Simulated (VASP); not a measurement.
# Si in VASP: notebook, part 2 of 2

VASP 6.6.1. Earlier steps stand in the parts before.

**4. Single point, PBE**

INCAR reads:

```
PREC = Accurate
ENCUT = 500
EDIFF = 1E-6
ISMEAR = 0
SIGMA = 0.05
LREAL = False
LASPH = True
NELM = 120
ALGO = Normal
ISIF = 2
LWAVE = False
LCHARG = False
GGA = PE
NBANDS = 16
GGA_COMPAT = False
```

KPOINTS reads:

```
regular mesh
0
Gamma
  10 10 10
```

POSCAR reads:

```
Si
1.0
    0.0000000000      0.0000000000      3.8447713200
   -3.3254442900      3.3254442900      1.9223856600
   -3.3254442900     -3.3254442900      1.9223856600
Si
4
Direct
    0.1788010600      0.0000000000      0.6423978800
    0.8211989400      0.0000000000      0.3576021200
    0.8429509635      0.3657426122     -0.0055385824
    0.1788010600      0.6423978800      0.0000000000
```

Potentials or basis: VASP PAW PBE potentials, release 64 (Si).

On the command line:

```sh
$ cat potpaw_PBE.64/Si/POTCAR > POTCAR
$ mpirun -np 1 vasp_std > vasp.out
```

OUTCAR:

```text
PREC = Accurate
   ENCUT = 500
   EDIFF = 1E-6
   ISMEAR = 0
   LREAL = False
   LASPH = True
   NELM = 120
   ISIF = 2
   GGA = PE

 ion  position               nearest neighbor table
   1  0.179  0.000  0.642-   2 2.34   2 2.34   4 2.38   3 2.39
   2  0.821  0.000  0.358-   1 2.34   1 2.34   4 2.38   3 2.43
   3  0.843  0.366  0.994-   4 2.25   1 2.39   4 2.40   2 2.43
   4  0.179  0.642  0.000-   3 2.25   2 2.38   1 2.38   3 2.40

  LATTYP: Found a body centered tetragonal cell.
 ALAT       =     6.6508885800
 C/A-ratio  =     0.5780838566

  Lattice vectors:

 A1 = (  -3.3254442900,   3.3254442900,  -1.9223856600)
 A2 = (   3.3254442900,  -3.3254442900,  -1.9223856600)
 A3 = (  -3.3254442900,  -3.3254442900,   1.9223856600)

Analysis of symmetry for initial positions (statically):
=====================================================================
 Subroutine PRICEL returns:
 Original cell was already a primitive cell.

 Routine SETGRP: Setting up the symmetry group for a
 body centered tetragonal supercell.
[... 172 lines left out ...]

 val. band max:        5.5894582226   @ k =   0.0000   0.5000   0.5000
 cond. band min:       5.8113526356   @ k =   0.0000   0.5000   0.5000
 fundamental gap:      0.2218944129
 Fermi energy:         5.7003267020

 k-point     1 :       0.0000    0.0000    0.0000
  band No.  band energies     occupation
      1      -6.5909      2.00000
      2      -2.4539      2.00000
      3      -0.1277      2.00000
      4      -0.0222      2.00000
      5       1.7618      2.00000
      6       3.8482      2.00000
[... 433 lines left out ...]
      3      -0.2927      2.00000
      4      -0.0759      2.00000
      5       1.8027      2.00000
      6       2.4647      2.00000
[... 8 lines left out ...]
     15      10.1702      0.00000
     16      12.9081      0.00000

 [... further k-points ...]

------------------------ aborting loop because EDIFF is reached ----------------------------------------

  FORCE on cell =-STRESS in cart. coord.  units (eV):
  Direction    XX          YY          ZZ          XY          YZ          ZX
  --------------------------------------------------------------------------------------
  -------------------------------------------------------------------------------------
  Total        0.7681269      0.2364741      1.2332787     -0.2033986      0.6734841     -0.7271600
  in kB       14.4725050      4.4554784     23.2365671     -3.8322930     12.6893111    -13.7006352
  external PRESSURE =      14.0548502 kB  Pullay stress =       0.0000000 kB

 VOLUME and BASIS-vectors are now :
 -----------------------------------------------------------------------------
  energy-cutoff  :      500.00
  volume of cell :       85.04
      direct lattice vectors                 reciprocal lattice vectors
     0.000000000  0.000000000  3.844771320     0.150355849  0.000000000  0.260093492
    -3.325444290  3.325444290  1.922385660    -0.150355849  0.150355849  0.000000000
    -3.325444290 -3.325444290  1.922385660    -0.150355849 -0.150355849  0.000000000

 POSITION                                       TOTAL-FORCE (eV/Angst)
 -----------------------------------------------------------------------------------
     -2.13626     -2.13626      1.92239        -0.075493      0.030187      0.050355
     -1.18919     -1.18919      3.84477        -0.005071      0.314722      0.053757
     -4.52328     -2.09077      5.85579         0.363549     -0.668068     -1.276180
     -2.13626      2.13626      1.92239        -0.282985      0.323159      1.172067
 -----------------------------------------------------------------------------------
    total drift:                               -0.000005     -0.000012     -0.000009

  FREE ENERGIE OF THE ION-ELECTRON SYSTEM (eV)
  ---------------------------------------------------
  free  energy   TOTEN  =       -21.2190338201 eV

  energy  without entropy=      -21.2190334053  energy(sigma->0) =      -21.21903361
```

OSZICAR:

```text
N       E                     dE             d eps       ncg     rms          rms(c)
DAV:   1     0.242628566347E+02    0.24263E+02   -0.57083E+03 16128   0.785E+02
DAV:   2    -0.198526677085E+02   -0.44116E+02   -0.39844E+02 22112   0.116E+02
DAV:   3    -0.216254076891E+02   -0.17727E+01   -0.17598E+01 22008   0.219E+01
DAV:   4    -0.216476494619E+02   -0.22242E-01   -0.22238E-01 20400   0.316E+00
DAV:   5    -0.216480974064E+02   -0.44794E-03   -0.44793E-03 22488   0.425E-01    0.682E+00
DAV:   6    -0.213437124328E+02    0.30438E+00   -0.14475E-01 18968   0.183E+00    0.414E+00
DAV:   7    -0.212147426135E+02    0.12897E+00   -0.26463E-01 20480   0.250E+00    0.353E-01
DAV:   8    -0.212178731577E+02   -0.31305E-02   -0.25392E-02 18952   0.853E-01    0.167E-01
DAV:   9    -0.212187655129E+02   -0.89236E-03   -0.16126E-03 22008   0.226E-01    0.929E-02
DAV:  10    -0.212189782713E+02   -0.21276E-03   -0.26592E-04 19904   0.826E-02    0.358E-02
DAV:  11    -0.212190311911E+02   -0.52920E-04   -0.69712E-05 21544   0.454E-02    0.709E-03
DAV:  12    -0.212190335527E+02   -0.23617E-05   -0.29723E-06 21144   0.940E-03    0.267E-03
DAV:  13    -0.212190338201E+02   -0.26733E-06   -0.72658E-07 17600   0.457E-03
   1 F= -.21219034E+02 E0= -.21219034E+02  d E =-.414738E-06
```

It took 12 min on 1 thread of Intel Xeon 8259CL, shared host; peak memory 0.54 GiB.

What came out:

- Free energy: -21.2190 eV
- Pressure: 1.4 GPa
- Largest force: 1.486 eV/Å
- Band gap on the k mesh: 0.22 eV

Forces on the atoms (eV/Å):
```
Si  -0.075  0.030  0.050
Si  -0.005  0.315  0.054
Si   0.364 -0.668 -1.276
Si  -0.283  0.323  1.172
```

Caveat: forces of over 1 eV/Å act on the atoms, so gaps and moduli don't describe the material at rest.

**5. Overview**

```tsv
cell	gap on the mesh (eV)	pressure (GPa)	largest force (eV/Å)
a = 3.845, b = 5.081, c = 5.081 Å, angles 81.8, 67.8, 67.8°, 4 atoms, atomic positions A	0.36	1.3	0.01
a = 4.086, b = 5.399, c = 5.399 Å, angles 81.8, 67.8, 67.8°, 4 atoms, atomic positions A	0.40	-9.4	0.21
a = 3.845, b = 5.081, c = 5.081 Å, angles 81.8, 67.8, 67.8°, 4 atoms, atomic positions B	0.22	1.4	1.49
```

Alike in all rows: task single point; level PBE; potentials or basis VASP PAW PBE potentials, release 64 (Si); no spin polarisation; k mesh 10 × 10 × 10; cutoff (eV) 500; smearing gaussian 0.05 eV.

Caveats: the cell stands under tension (at least some runs); forces of over 1 eV/Å act on the atoms, so gaps and moduli don't describe the material at rest (at least some runs).

Total energies depend on the potentials used, so only differences within one code and one set of settings carry meaning.
